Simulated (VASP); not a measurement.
# ScPd (Pm-3m) in VASP: a series of runs, part 2 of 2

VASP 6.6.1. Earlier steps stand in the parts before.

**3. Single point, r2SCAN**

This run uses another cell than the first one, of 16.98 Å³/atom.

The input, POSCAR:

```
ScPd
1.0
    3.2386296960      0.0000000000      0.0000000000
    0.0000000000      3.2386296960      0.0000000000
    0.0000000000      0.0000000000      3.2386296960
Sc Pd
1 1
Direct
    0.5000000000      0.5000000000      0.5000000000
    0.0000000000      0.0000000000      0.0000000000
```

The input, INCAR.step1:

```
SYSTEM = ScPd
PREC = Accurate
ENCUT = 520
ISMEAR = 1
SIGMA = 0.1
LREAL = .False.
LASPH = .True.
NELM = 100
NBANDS = 18
GGA = PE
ALGO = Normal
EDIFF = 1E-4
LWAVE = .True.
LCHARG = .False.
```

The input, INCAR.step2:

```
SYSTEM = ScPd
PREC = Accurate
ENCUT = 520
EDIFF = 1E-7
ISMEAR = 1
SIGMA = 0.1
LREAL = .False.
LASPH = .True.
NELM = 100
ALGO = Normal
ISIF = 2
LWAVE = .False.
LCHARG = .False.
METAGGA = R2SCAN
LMIXTAU = .True.
NBANDS = 18
ISTART = 1
```

The input, KPOINTS:

```
Automatic mesh
0
Gamma
  7 7 7
  0 0 0
```

Potentials or basis: VASP PAW PBE potentials, release 64 (Sc_sv, Pd).

Command:

```
cat potpaw_PBE.64/Sc_sv/POTCAR potpaw_PBE.64/Pd/POTCAR > POTCAR
cp INCAR.step1 INCAR
mpirun -np 1 vasp_std > vasp.out
cp INCAR.step2 INCAR
mpirun -np 1 vasp_std > vasp.out
```

OUTCAR:

```text
SYSTEM = ScPd
   PREC = Accurate
   ENCUT = 520
   EDIFF = 1E-7
   ISMEAR = 1
   LREAL = .False.
   LASPH = .True.
   NELM = 100
   ISIF = 2
   METAGGA = R2SCAN
   ISTART = 1

 ion  position               nearest neighbor table
   1  0.500  0.500  0.500-   2 2.80   2 2.80   2 2.80   2 2.80   2 2.80   2 2.80   2 2.80   2 2.80

   2  0.000  0.000  0.000-   1 2.80   1 2.80   1 2.80   1 2.80   1 2.80   1 2.80   1 2.80   1 2.80

  LATTYP: Found a simple cubic cell.
 ALAT       =     3.2386296960

  Lattice vectors:

 A1 = (   3.2386296960,   0.0000000000,   0.0000000000)
 A2 = (   0.0000000000,   3.2386296960,   0.0000000000)
 A3 = (   0.0000000000,   0.0000000000,   3.2386296960)

Analysis of symmetry for initial positions (statically):
=====================================================================
 Subroutine PRICEL returns:
 Original cell was already a primitive cell.

 Routine SETGRP: Setting up the symmetry group for a
 simple cubic supercell.

 Subroutine GETGRP returns: Found 48 space group operations
 (whereof 48 operations were pure point group operations)
 out of a pool of 48 trial point group operations.

The static configuration has the point symmetry O_h .

Analysis of symmetry for dynamics (positions and initial velocities):
=====================================================================
 Subroutine PRICEL returns:
 Original cell was already a primitive cell.

 Routine SETGRP: Setting up the symmetry group for a
 simple cubic supercell.

 Subroutine GETGRP returns: Found 48 space group operations
 (whereof 48 operations were pure point group operations)
 out of a pool of 48 trial point group operations.

The dynamic configuration has the point symmetry O_h .

 Subroutine INISYM returns: Found 48 space group operations
 (whereof 48 operations are pure point group operations),
 and found     1 'primitive' translations

----------------------------------------------------------------------------------------

                                     Primitive cell

  volume of cell :      33.9691

  direct lattice vectors                    reciprocal lattice vectors
     3.238629696  0.000000000  0.000000000     0.308772566  0.000000000  0.000000000
     0.000000000  3.238629696  0.000000000     0.000000000  0.308772566  0.000000000
     0.000000000  0.000000000  3.238629696     0.000000000  0.000000000  0.308772566

  length of vectors
     3.238629696  3.238629696  3.238629696     0.308772566  0.308772566  0.308772566

  position of ions in fractional coordinates (direct lattice)
     0.500000000  0.500000000  0.500000000
     0.000000000  0.000000000  0.000000000

  ion indices of the primitive-cell ions
   primitive index   ion index
                 1           1
                 2           2

----------------------------------------------------------------------------------------

 KPOINTS: Automatic mesh

Automatic generation of k-mesh.
 Grid dimensions read from file:
 generate k-points for:    7    7    7

 Generating k-lattice:

  Cartesian coordinates                     Fractional coordinates (reciprocal lattice)
     0.044110367  0.000000000  0.000000000     0.142857143  0.000000000  0.000000000
     0.000000000  0.044110367  0.000000000     0.000000000  0.142857143  0.000000000
     0.000000000  0.000000000  0.044110367     0.000000000  0.000000000  0.142857143

  Length of vectors
     0.044110367  0.044110367  0.044110367

  Shift w.r.t. Gamma in fractional coordinates (k-lattice)
     0.000000000  0.000000000  0.000000000

 Subroutine IBZKPT returns following result:
 ===========================================

 Found     20 irreducible k-points:

 Following reciprocal coordinates:
            Coordinates               Weight
  0.000000  0.000000  0.000000      1.000000
  0.142857  0.000000  0.000000      6.000000
  0.285714  0.000000  0.000000      6.000000
  0.428571  0.000000  0.000000      6.000000
  0.142857  0.142857  0.000000     12.000000
  0.285714  0.142857  0.000000     24.000000
[... 12 lines left out ...]
  0.428571  0.428571  0.285714     24.000000
  0.428571  0.428571  0.428571      8.000000
   k-points           NKPTS =     20   k-points in BZ     NKDIM =     20   number of bands    NBANDS=     18
   number of dos      NEDOS =    301   number of ions     NIONS =      2
   total plane-waves  NPLWV =  13824
   dimension x,y,z NGX =    24 NGY =   24 NGZ =   24
   dimension x,y,z NGXF=    48 NGYF=   48 NGZF=   48
   ions per type =               1   1
   NGX,Y,Z   is equivalent  to a cutoff of  12.32, 12.32, 12.32 a.u.
   NGXF,Y,Z  is equivalent  to a cutoff of  24.64, 24.64, 24.64 a.u.
 SYSTEM =  ScPd
   PREC   = accura    normal or accurate (medium, high low for compatibility)
   ISTART =      1    job   : 0-new  1-cont  2-samecut
   ICHARG =      0    charge: 1-file 2-atom 10-const
   ISPIN  =      1    spin polarized calculation?
   LNONCOLLINEAR =      F non collinear calculations
   LSORBIT =      F    spin-orbit coupling
   LASPH  =      T    aspherical Exc in radial PAW
   ENCUT  =  520.0 eV  38.22 Ry    6.18 a.u.   6.02  6.02  6.02*2*pi/ulx,y,z
   NELM   =    100;   NELMIN=  2; NELMDL=  0     # of ELM steps
   EDIFF  = 0.1E-06   stopping-criterion for ELM
   LREAL  =      F    real-space projection
   EDIFFG = 0.1E-05   stopping-criterion for IOM
   NSW    =      0    number of steps for IOM
   IBRION =     -1    ionic relax: 0-MD 1-quasi-New 2-CG
   NFREE  =      0    steps in history (QN), initial steepest desc. (CG)
   ISIF   =      2    stress and relaxation
   ISYM   =      2    0-nonsym 1-usesym 2-fastsym
   POTIM  = 0.5000    time-step for ionic-motion
   TEBEG  =    0.0;   TEEND  =   0.0 temperature during run
   PSTRESS=    0.0 pullay stress
   NELECT =      21.0000    total number of electrons
   NUPDOWN=      -1.0000    fix difference up-down
   EMIN   =  10.00;   EMAX   =-10.00  energy-range for DOS
   EFERMI =   0.00;   METHOD = LEGACY
   ISMEAR =     1;   SIGMA  =   0.10  broadening in eV -4-tet -1-fermi 0-gaus
   EFERMI_NEDOS =   21; number of points for ismear=-14 and -15
   IALGO  =     38    algorithm
   IMIX   =      4    mixing-type and parameters
     AMIX     =   0.40;   BMIX     =  1.00
     AMIX_MAG =   1.60;   BMIX_MAG =  1.00
  volume/ion in A,a.u.               =      16.98       114.62
  Fermi-wavevector in a.u.,A,eV,Ry     =   1.394612  2.635434 26.462539  1.944942
  Thomas-Fermi vector in A             =   2.518144
   LORBIT       =      0    0 simple, 1 ext, 2 COOP (PROOUT), +10 PAW based schemes
   METAGGA = R2SCAN    functional components
   LHFCALC =     F    Hartree Fock is set to
   AEXX    =    0.0000 exact exchange contribution
   IVDW    =     0    specifies the selected vdW correction
   LEPSILON=     F    determine dielectric tensor
   LRPA    =     F    only Hartree local field effects (RPA)
 non-spin polarized calculation
 Methfessel and Paxton  Order N= 1 SIGMA  =   0.10
  energy-cutoff  :      520.00
  volume of cell :       33.97
 maximum number of plane-waves:       928
   NGX = 13   NGY = 13   NGZ = 13

 number of electron      20.9999996 magnetization

 Free energy of the ion-electron system (eV)
  ---------------------------------------------------
  ext. energy  EPLUGINS =         0.00000000
  ---------------------------------------------------
  free energy    TOTEN  =       -36.07122648 eV

  energy without entropy =      -36.06378942  energy(sigma->0) =      -36.06874746

 E-fermi :   7.8016     XC(G=0): -12.8565

 val. band max:        7.7928533514   @ k =   0.4286   0.2857   0.1429
 cond. band min:       7.8111552320   @ k =   0.4286   0.4286   0.2857
 fundamental gap:      0.0183018806
 Fermi energy:         7.8015767350

 k-point     1 :       0.0000    0.0000    0.0000
  band No.  band energies     occupation
      1     -43.9945      2.00000
      2     -21.5491      2.00000
      3     -21.5491      2.00000
      4     -21.5491      2.00000
      5       0.5999      2.00000
      6       2.7171      2.00000
[... 10 lines left out ...]
     17      16.1456      0.00000
     18      16.1456      0.00000
[... 379 lines left out ...]
 k-point    20 :       0.4286    0.4286    0.4286
  band No.  band energies     occupation
      1     -43.9296      2.00000
      2     -21.7347      2.00000
      3     -21.7347      2.00000
      4     -21.7338      2.00000
      5       3.4514      2.00000
      6       3.5671      2.00000
[... 10 lines left out ...]
     17      16.1822      0.00000
     18      16.1822      0.00000

------------------------ aborting loop because EDIFF is reached ----------------------------------------

  FORCE on cell =-STRESS in cart. coord.  units (eV):
  Direction    XX          YY          ZZ          XY          YZ          ZX
  --------------------------------------------------------------------------------------
  -------------------------------------------------------------------------------------
  Total        1.7145022      1.7145022      1.7145022     -0.0000000     -0.0000000      0.0000000
  in kB       80.8657743     80.8657743     80.8657743     -0.0000000     -0.0000000      0.0000000
  external PRESSURE =      80.8657743 kB  Pullay stress =       0.0000000 kB

 VOLUME and BASIS-vectors are now :
 -----------------------------------------------------------------------------
  energy-cutoff  :      520.00
  volume of cell :       33.97
      direct lattice vectors                 reciprocal lattice vectors
     3.238629696  0.000000000  0.000000000     0.308772566  0.000000000  0.000000000
     0.000000000  3.238629696  0.000000000     0.000000000  0.308772566  0.000000000
     0.000000000  0.000000000  3.238629696     0.000000000  0.000000000  0.308772566

 POSITION                                       TOTAL-FORCE (eV/Angst)
 -----------------------------------------------------------------------------------
      1.61931      1.61931      1.61931         0.000000      0.000000      0.000000
      0.00000      0.00000      0.00000         0.000000      0.000000      0.000000
 -----------------------------------------------------------------------------------
    total drift:                                0.000000      0.000000     -0.000000

  FREE ENERGIE OF THE ION-ELECTRON SYSTEM (eV)
  ---------------------------------------------------
  free  energy   TOTEN  =       -36.0712264759 eV

  energy  without entropy=      -36.0637894222  energy(sigma->0) =      -36.06874746
```

OUTCAR.step1:

```text
SYSTEM = ScPd
   PREC = Accurate
   ENCUT = 520
   ISMEAR = 1
   LREAL = .False.
   LASPH = .True.
[... 635 lines left out ...]
      1.61931      1.61931      1.61931         0.000000      0.000000      0.000000
      0.00000      0.00000      0.00000         0.000000      0.000000      0.000000
 -----------------------------------------------------------------------------------
    total drift:                                0.000000      0.000000     -0.000000

  FREE ENERGIE OF THE ION-ELECTRON SYSTEM (eV)
  ---------------------------------------------------
  free  energy   TOTEN  =       -13.1291345665 eV

  energy  without entropy=      -13.1217426955  energy(sigma->0) =      -13.12667061
```

It took 1.8 min on 1 thread of Intel Xeon 8259CL, shared host; peak memory 0.15 GiB.

What came out:

```
Free energy            : -36.0712 eV
Pressure               : 8.1 GPa
Band gap on the k mesh : zero (an odd number of electrons rules out a gap without spin polarisation)
```

Caveat: the cell stands under pressure; the PAW data sets were made with another functional, which shifts forces and pressure a little.

**4. Single point, r2SCAN**

This run uses another cell than the first one, of 17.34 Å³/atom.

The input, POSCAR:

```
ScPd
1.0
    3.2609657790      0.0000000000      0.0000000000
    0.0000000000      3.2609657790      0.0000000000
    0.0000000000      0.0000000000      3.2609657790
Sc Pd
1 1
Direct
    0.5000000000      0.5000000000      0.5000000000
    0.0000000000      0.0000000000      0.0000000000
```

The input, INCAR.step1:

```
ALGO = Normal
EDIFF = 1E-4
ENCUT = 520
GGA = PE
ISMEAR = 1
LASPH = True
LCHARG = False
LREAL = False
LWAVE = True
NBANDS = 18
NELM = 80
PREC = Accurate
SIGMA = 0.1
```

The input, INCAR.step2:

```
ALGO = Normal
EDIFF = 1E-7
ENCUT = 520
ISIF = 2
ISMEAR = 1
ISTART = 1
LASPH = True
LCHARG = False
LMIXTAU = True
LREAL = False
LWAVE = False
METAGGA = R2SCAN
NBANDS = 18
NELM = 80
PREC = Accurate
SIGMA = 0.1
```

The input, KPOINTS:

```
k-points
0
Gamma
  7 7 7
```

Command:

```
cat potpaw_PBE.64/Sc_sv/POTCAR potpaw_PBE.64/Pd/POTCAR > POTCAR
cp INCAR.step1 INCAR
mpirun -np 1 vasp_std > vasp.out
cp INCAR.step2 INCAR
mpirun -np 1 vasp_std > vasp.out
```

Wall time 2 min (1 thread of Intel Xeon 8259CL, shared host); peak memory 0.15 GiB.

The run converged. Its results:

| Quantity | Value |
| --- | --- |
| Free energy | -36.1006 eV |
| Pressure | 5.1 GPa |
| Band gap on the k mesh | zero (an odd number of electrons rules out a gap without spin polarisation) |

Levels at points of the mesh, in eV from the Fermi level:
```csv
k point,band 6,band 7,band 8,band 9,band 10,band 11,band 12,band 13,band 14,band 15
"(0.00, 0.00, 0.00)",-4.94,-4.94,-2.95,-2.95,-2.95,1.51,1.51,3.66,3.66,3.66
```

Caveat: the cell stands under pressure; the PAW data sets were made with another functional, which shifts forces and pressure a little.

**5. Single point, r2SCAN**

This run uses another cell than the first one, of 17.69 Å³/atom.

The input, POSCAR:

```
ScPd
1.0
    3.2830000000      0.0000000000      0.0000000000
    0.0000000000      3.2830000000      0.0000000000
    0.0000000000      0.0000000000      3.2830000000
Sc Pd
1 1
Direct
    0.5000000000      0.5000000000      0.5000000000
    0.0000000000      0.0000000000      0.0000000000
```

The input, INCAR.step1:

```
SYSTEM = ScPd
ALGO = Normal
EDIFF = 1E-4
ENCUT = 520
GGA = PE
ISMEAR = 1
LASPH = .TRUE.
LCHARG = .FALSE.
LREAL = .FALSE.
LWAVE = .TRUE.
NBANDS = 18
NELM = 100
PREC = Accurate
SIGMA = 0.1
```

The input, INCAR.step2:

```
SYSTEM = ScPd
ALGO = Normal
EDIFF = 1E-7
ENCUT = 520
ISIF = 2
ISMEAR = 1
ISTART = 1
LASPH = .TRUE.
LCHARG = .TRUE.
LELF = .TRUE.
LMIXTAU = .TRUE.
LREAL = .FALSE.
LVHAR = .TRUE.
LWAVE = .FALSE.
METAGGA = R2SCAN
NBANDS = 18
NELM = 100
PREC = Accurate
SIGMA = 0.1
```

The input, KPOINTS:

```
k-points
0
G
  7 7 7
  0 0 0
```

Command:

```
cat potpaw_PBE.64/Sc_sv/POTCAR potpaw_PBE.64/Pd/POTCAR > POTCAR
cp INCAR.step1 INCAR
mpirun -np 1 vasp_std > vasp.out
cp INCAR.step2 INCAR
mpirun -np 1 vasp_std > vasp.out
```

It took 2.1 min on 1 thread of Intel Xeon 8259CL, shared host; peak memory 0.15 GiB.

Results (log left out):

- Free energy: -36.1172 eV
- Pressure: 2.4 GPa
- Band gap on the k mesh: zero (an odd number of electrons rules out a gap without spin polarisation)

Levels at points of the mesh, in eV from the Fermi level:
| k point | band 8 | band 9 | band 10 | band 11 | band 12 | band 13 |
| --- | --- | --- | --- | --- | --- | --- |
| (0.00, 0.00, 0.00) | -2.88 | -2.88 | -2.88 | 1.49 | 1.49 | 3.58 |

Caveat: the PAW data sets were made with another functional, which shifts forces and pressure a little.

**6. Summary**

| cell | gap on the mesh (eV) | pressure (GPa) |
| --- | --- | --- |
| a = 3.216 Å, 2 atoms | none | 11.4 |
| a = 3.239 Å, 2 atoms | none | 8.1 |
| a = 3.261 Å, 2 atoms | none | 5.1 |
| a = 3.283 Å, 2 atoms | none | 2.4 |

Alike in all rows: task single point; level r2SCAN; potentials or basis VASP PAW PBE potentials, release 64 (Sc_sv, Pd); no spin polarisation; k mesh 7 × 7 × 7; cutoff (eV) 520; smearing methfessel-paxton 0.1 eV.

Caveats: the PAW data sets were made with another functional, which shifts forces and pressure a little; the cell stands under pressure (at least some runs).

Absolute energies hang on the potentials; compare differences alone.
